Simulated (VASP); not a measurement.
# LiCuOF (P1) in VASP: single point with PBEsol

Aim: the single point of LiCuOF with PBEsol.

Everything below comes from runs of VASP 6.6.1. Logs are shortened: lines on timing, memory, paths and dates and some standing lists are left out, and cuts for length are marked.

### Step 1. The cell of the first run

The typed cell holds 8 atoms: a = 5.589 Å, b = 2.794 Å, c = 4.988 Å, α = 90.00°, β = 90.00°, γ = 90.00°.

### Step 2. Single point, PBEsol

Input file INCAR:

```
PREC = Accurate ; ENCUT = 650
EDIFF = 1E-6 ; ISMEAR = -1
SIGMA = 0.1 ; LREAL = F
LASPH = T ; NELM = 120
ALGO = Normal ; ISIF = 2
LWAVE = F ; LCHARG = F
GGA = PS ; NBANDS = 37
GGA_COMPAT = F
```

Input file KPOINTS:

```
regular mesh
0
Gamma
  2 3 2
```

Input file POSCAR:

```
LiCuOF
1.0
    5.5889960000      0.0000000000      0.0000000000
    0.0000000000      2.7944980000      0.0000000000
    0.0000000000      0.0000000000      4.9883930000
Li Cu O F
2 2 2 2
Direct
    0.2132860714      0.5012163186      0.5024407660
    0.7359350409      0.4907894012      0.5233763659
   -0.0060690686     -0.0081910955     -0.0110185785
    0.5009236006      0.0072163229      0.0106725753
    0.2675757864      0.5237845939     -0.0046896866
    0.7630382988      0.4529682970      0.0016636620
    0.0219196793      0.0159703102      0.5079854374
    0.4880590360      0.0097878045      0.4862888710
```

Potentials or basis: VASP PAW PBE potentials, release 64 (Li_sv, Cu, O, F).

Launch:

```console
$ cat potpaw_PBE.64/Li_sv/POTCAR potpaw_PBE.64/Cu/POTCAR potpaw_PBE.64/O/POTCAR potpaw_PBE.64/F/POTCAR > POTCAR
$ mpirun -np 1 vasp_std > vasp.out
```

OUTCAR:

```text
PREC = Accurate
   ENCUT = 650
   EDIFF = 1E-6
   ISMEAR = -1
   LREAL = F
   LASPH = T
   NELM = 120
   ISIF = 2
   GGA = PS

 ion  position               nearest neighbor table
   1  0.213  0.501  0.502-   7 1.73   7 1.79   8 2.06   8 2.09
   2  0.736  0.491  0.523-   8 1.94   8 2.01   7 2.08   7 2.17
   3  0.994  0.992  0.989-   6 1.82   6 1.98   5 2.01   5 2.13   4 2.76
   4  0.501  0.007  0.011-   5 1.88   6 1.92   5 1.95   6 2.13   3 2.76
   5  0.268  0.524  0.995-   4 1.88   4 1.95   3 2.01   3 2.13
   6  0.763  0.453  0.002-   3 1.82   4 1.92   3 1.98   4 2.13
   7  0.022  0.016  0.508-   1 1.73   1 1.79   2 2.08   2 2.17
   8  0.488  0.010  0.486-   2 1.94   2 2.01   1 2.06   1 2.09

  LATTYP: Found a simple orthorhombic cell.
 ALAT       =     2.7944980000
 B/A-ratio  =     1.7850766041
 C/A-ratio  =     2.0000000000

  Lattice vectors:

 A1 = (   0.0000000000,   2.7944980000,   0.0000000000)
 A2 = (   0.0000000000,   0.0000000000,   4.9883930000)
 A3 = (   5.5889960000,   0.0000000000,   0.0000000000)

Analysis of symmetry for initial positions (statically):
=====================================================================
 Subroutine PRICEL returns:
 Original cell was already a primitive cell.

 Routine SETGRP: Setting up the symmetry group for a
 simple orthorhombic supercell.

 Subroutine GETGRP returns: Found  1 space group operations
 (whereof  1 operations were pure point group operations)
 out of a pool of  8 trial point group operations.

The static configuration has the point symmetry C_1 .

Analysis of symmetry for dynamics (positions and initial velocities):
=====================================================================
 Subroutine PRICEL returns:
 Original cell was already a primitive cell.

 Routine SETGRP: Setting up the symmetry group for a
 simple orthorhombic supercell.

 Subroutine GETGRP returns: Found  1 space group operations
 (whereof  1 operations were pure point group operations)
 out of a pool of  8 trial point group operations.

The dynamic configuration has the point symmetry C_1 .

 Subroutine INISYM returns: Found  1 space group operations
 (whereof  1 operations are pure point group operations),
 and found     1 'primitive' translations

----------------------------------------------------------------------------------------

                                     Primitive cell

  volume of cell :      77.9109

  direct lattice vectors                    reciprocal lattice vectors
     5.588996000  0.000000000  0.000000000     0.178923012  0.000000000  0.000000000
     0.000000000  2.794498000  0.000000000     0.000000000  0.357846025  0.000000000
     0.000000000  0.000000000  4.988393000     0.000000000  0.000000000  0.200465360

  length of vectors
     5.588996000  2.794498000  4.988393000     0.178923012  0.357846025  0.200465360

  position of ions in fractional coordinates (direct lattice)
     0.213286071  0.501216319  0.502440766
     0.735935041  0.490789401  0.523376366
     0.993930931  0.991808904  0.988981422
     0.500923601  0.007216323  0.010672575
     0.267575786  0.523784594  0.995310313
     0.763038299  0.452968297  0.001663662
     0.021919679  0.015970310  0.507985437
     0.488059036  0.009787805  0.486288871

  ion indices of the primitive-cell ions
   primitive index   ion index
                 1           1
                 2           2
                 3           3
                 4           4
                 5           5
                 6           6
                 7           7
                 8           8

----------------------------------------------------------------------------------------

 KPOINTS: regular mesh

Automatic generation of k-mesh.
 Grid dimensions read from file:
 generate k-points for:    2    3    2

 Generating k-lattice:

  Cartesian coordinates                     Fractional coordinates (reciprocal lattice)
     0.089461506  0.000000000  0.000000000     0.500000000  0.000000000  0.000000000
     0.000000000  0.119282008  0.000000000     0.000000000  0.333333333  0.000000000
     0.000000000  0.000000000  0.100232680     0.000000000  0.000000000  0.500000000

  Length of vectors
     0.089461506  0.119282008  0.100232680

  Shift w.r.t. Gamma in fractional coordinates (k-lattice)
     0.000000000  0.000000000  0.000000000

 Subroutine IBZKPT returns following result:
 ===========================================

 Found      8 irreducible k-points:

 Following reciprocal coordinates:
            Coordinates               Weight
  0.000000  0.000000  0.000000      1.000000
  0.500000  0.000000  0.000000      1.000000
  0.000000  0.333333  0.000000      2.000000
  0.500000  0.333333  0.000000      2.000000
  0.000000  0.000000  0.500000      1.000000
  0.500000  0.000000  0.500000      1.000000
  0.000000  0.333333  0.500000      2.000000
  0.500000  0.333333  0.500000      2.000000
   k-points           NKPTS =      8   k-points in BZ     NKDIM =      8   number of bands    NBANDS=     37
   number of dos      NEDOS =    301   number of ions     NIONS =      8
   total plane-waves  NPLWV =  48384
   dimension x,y,z NGX =    48 NGY =   24 NGZ =   42
   dimension x,y,z NGXF=    96 NGYF=   48 NGZF=   84
   ions per type =               2   2   2   2
   NGX,Y,Z   is equivalent  to a cutoff of  14.28, 14.28, 14.00 a.u.
   NGXF,Y,Z  is equivalent  to a cutoff of  28.56, 28.56, 27.99 a.u.
 SYSTEM =  unknown system
   PREC   = accura    normal or accurate (medium, high low for compatibility)
   ISTART =      0    job   : 0-new  1-cont  2-samecut
   ICHARG =      2    charge: 1-file 2-atom 10-const
   ISPIN  =      1    spin polarized calculation?
   LNONCOLLINEAR =      F non collinear calculations
   LSORBIT =      F    spin-orbit coupling
   LASPH  =      T    aspherical Exc in radial PAW
   ENCUT  =  650.0 eV  47.77 Ry    6.91 a.u.  11.62  5.81 10.37*2*pi/ulx,y,z
   NELM   =    120;   NELMIN=  2; NELMDL= -5     # of ELM steps
   EDIFF  = 0.1E-05   stopping-criterion for ELM
   LREAL  =      F    real-space projection
[... 7 lines left out ...]
   TEBEG  =    0.0;   TEEND  =   0.0 temperature during run
   PSTRESS=    0.0 pullay stress
   NELECT =      54.0000    total number of electrons
   NUPDOWN=      -1.0000    fix difference up-down
   EMIN   =  10.00;   EMAX   =-10.00  energy-range for DOS
   EFERMI =   0.00;   METHOD = LEGACY
   ISMEAR =    -1;   SIGMA  =   0.10  broadening in eV -4-tet -1-fermi 0-gaus
   EFERMI_NEDOS =   21; number of points for ismear=-14 and -15
   IALGO  =     38    algorithm
   IMIX   =      4    mixing-type and parameters
     AMIX     =   0.40;   BMIX     =  1.00
     AMIX_MAG =   1.60;   BMIX_MAG =  1.00
  volume/ion in A,a.u.               =       9.74        65.72
  Fermi-wavevector in a.u.,A,eV,Ry     =   1.448794  2.737824 28.558687  2.099004
  Thomas-Fermi vector in A             =   2.566594
   LORBIT       =      0    0 simple, 1 ext, 2 COOP (PROOUT), +10 PAW based schemes
   GGA     = PS    functional components
   LHFCALC =     F    Hartree Fock is set to
   AEXX    =    0.0000 exact exchange contribution
   IVDW    =     0    specifies the selected vdW correction
   LEPSILON=     F    determine dielectric tensor
   LRPA    =     F    only Hartree local field effects (RPA)
 non-spin polarized calculation
  energy-cutoff  :      650.00
  volume of cell :       77.91
 maximum number of plane-waves:      2960
 NGX is ok and might be reduce to    48
   NGX = 23   NGY = 11   NGZ = 21

 number of electron      53.9999983 magnetization

 Free energy of the ion-electron system (eV)
  ---------------------------------------------------
  ext. energy  EPLUGINS =         0.00000000
  ---------------------------------------------------
  free energy    TOTEN  =       -39.84243146 eV

  energy without entropy =      -39.75159170  energy(sigma->0) =      -39.79701158

 E-fermi :   3.1521     XC(G=0): -10.8955

 val. band max:        3.1272778119   @ k =   0.5000   0.3333   0.5000
 cond. band min:       3.4228493560   @ k =   0.5000   0.0000   0.0000
 fundamental gap:      0.2955715441
 Fermi energy:         3.1520504535

 k-point     1 :       0.0000    0.0000    0.0000
  band No.  band energies     occupation
      1     -40.6131      2.00000
      2     -39.8410      2.00000
      3     -19.5866      2.00000
      4     -18.9914      2.00000
      5     -15.7178      2.00000
      6     -14.7438      2.00000
[... 29 lines left out ...]
     36      15.1255      0.00000
     37      16.7983      0.00000

 k-point     2 :       0.5000    0.0000    0.0000
  band No.  band energies     occupation
      1     -40.6128      2.00000
      2     -39.8412      2.00000
      3     -19.5773      2.00000
      4     -19.0021      2.00000
      5     -15.4703      2.00000
      6     -15.0551      2.00000
[... 29 lines left out ...]
     36      15.4239      0.00000
     37      15.6183      0.00000

 k-point     3 :       0.0000    0.3333    0.0000
  band No.  band energies     occupation
      1     -40.5968      2.00000
      2     -39.8156      2.00000
      3     -19.4973      2.00000
      4     -18.8038      2.00000
      5     -15.1277      2.00000
      6     -14.5496      2.00000
[... 29 lines left out ...]
     36      14.5186      0.00000
     37      14.5984      0.00000

 k-point     4 :       0.5000    0.3333    0.0000
  band No.  band energies     occupation
      1     -40.5966      2.00000
      2     -39.8157      2.00000
      3     -19.4768      2.00000
      4     -18.8289      2.00000
      5     -15.0520      2.00000
      6     -14.6355      2.00000
[... 29 lines left out ...]
     36      15.1587      0.00000
     37      15.5201      0.00000

 k-point     5 :       0.0000    0.0000    0.5000
  band No.  band energies     occupation
      1     -40.6130      2.00000
      2     -39.8409      2.00000
      3     -19.5753      2.00000
      4     -18.9808      2.00000
      5     -15.7514      2.00000
      6     -14.7488      2.00000
[... 29 lines left out ...]
     36      15.8041      0.00000
     37      16.4763      0.00000

 k-point     6 :       0.5000    0.0000    0.5000
  band No.  band energies     occupation
      1     -40.6128      2.00000
      2     -39.8412      2.00000
      3     -19.5677      2.00000
      4     -18.9902      2.00000
      5     -15.4886      2.00000
      6     -15.0785      2.00000
[... 29 lines left out ...]
     36      15.5979      0.00000
     37      16.1734      0.00000

 k-point     7 :       0.0000    0.3333    0.5000
  band No.  band energies     occupation
      1     -40.5967      2.00000
      2     -39.8155      2.00000
      3     -19.4906      2.00000
      4     -18.7975      2.00000
      5     -15.1382      2.00000
      6     -14.5541      2.00000
[... 29 lines left out ...]
     36      15.2043      0.00000
     37      15.2840      0.00000

 k-point     8 :       0.5000    0.3333    0.5000
  band No.  band energies     occupation
      1     -40.5966      2.00000
      2     -39.8157      2.00000
      3     -19.4707      2.00000
      4     -18.8218      2.00000
      5     -15.0593      2.00000
      6     -14.6435      2.00000
[... 29 lines left out ...]
     36      15.2836      0.00000
     37      15.6830      0.00000

------------------------ aborting loop because EDIFF is reached ----------------------------------------

  FORCE on cell =-STRESS in cart. coord.  units (eV):
  Direction    XX          YY          ZZ          XY          YZ          ZX
  --------------------------------------------------------------------------------------
  -------------------------------------------------------------------------------------
  Total       -0.4538938     -0.2559082     -0.9543539      0.0143490      0.0413164     -0.1360017
  in kB       -9.3339737     -5.2625538    -19.6255466      0.2950759      0.8496395     -2.7967684
  external PRESSURE =     -11.4073580 kB  Pullay stress =       0.0000000 kB

 VOLUME and BASIS-vectors are now :
 -----------------------------------------------------------------------------
  energy-cutoff  :      650.00
  volume of cell :       77.91
      direct lattice vectors                 reciprocal lattice vectors
     5.588996000  0.000000000  0.000000000     0.178923012  0.000000000  0.000000000
     0.000000000  2.794498000  0.000000000     0.000000000  0.357846025  0.000000000
     0.000000000  0.000000000  4.988393000     0.000000000  0.000000000  0.200465360

 POSITION                                       TOTAL-FORCE (eV/Angst)
 -----------------------------------------------------------------------------------
      1.19205      1.40065      2.50637         1.272157      0.277012     -0.049556
      4.11314      1.37151      2.61081        -0.153063      0.042467     -0.121470
      5.55508      2.77161      4.93343         1.276463     -0.564985      0.202235
      2.79966      0.02017      0.05324         0.056812     -0.098154      0.012648
      1.49548      1.46372      4.96500        -0.896508     -0.260277     -0.041679
      4.26462      1.26582      0.00830        -0.685083      1.000558     -0.160169
      0.12251      0.04463      2.53403        -1.423306     -0.298205      0.017788
      2.72776      0.02735      2.42580         0.552528     -0.098416      0.140203
 -----------------------------------------------------------------------------------
    total drift:                               -0.000057      0.000968     -0.000059

  FREE ENERGIE OF THE ION-ELECTRON SYSTEM (eV)
  ---------------------------------------------------
  free  energy   TOTEN  =       -39.8424314603 eV

  energy  without entropy=      -39.7515917023  energy(sigma->0) =      -39.79701158
```

Wall time 38 s (1 thread of Intel Xeon 8259CL, shared host); peak memory 0.22 GiB.

What came out:

```
Free energy            : -39.8424 eV
Pressure               : -1.1 GPa
Largest force          : 1.454 eV/Å
Band gap on the k mesh : zero (bands 27 and 28 overlap by 0.57 eV)
```

Forces in eV/Å, atoms in the order of the input:
```
Li   1.272  0.277 -0.050
Li  -0.153  0.042 -0.121
Cu   1.276 -0.565  0.202
Cu   0.057 -0.098  0.013
O   -0.897 -0.260 -0.042
O   -0.685  1.001 -0.160
F   -1.423 -0.298  0.018
F    0.553 -0.098  0.140
```

Stress tensor (GPa, compression positive):
```
-0.93  0.03 -0.28
 0.03 -0.53  0.08
-0.28  0.08 -1.96
```

Caveat: the k points lie up to 0.75 Å⁻¹ apart, too coarse for converged energies and pressures of a metal; the PAW data sets were made with another functional, which shifts forces and pressure a little; semilocal functionals often make such compounds metallic where correlation or magnetic order opens a gap, which also shifts bond lengths.

The gap in the log of VASP goes by the Fermi energy; the results here count the filled bands.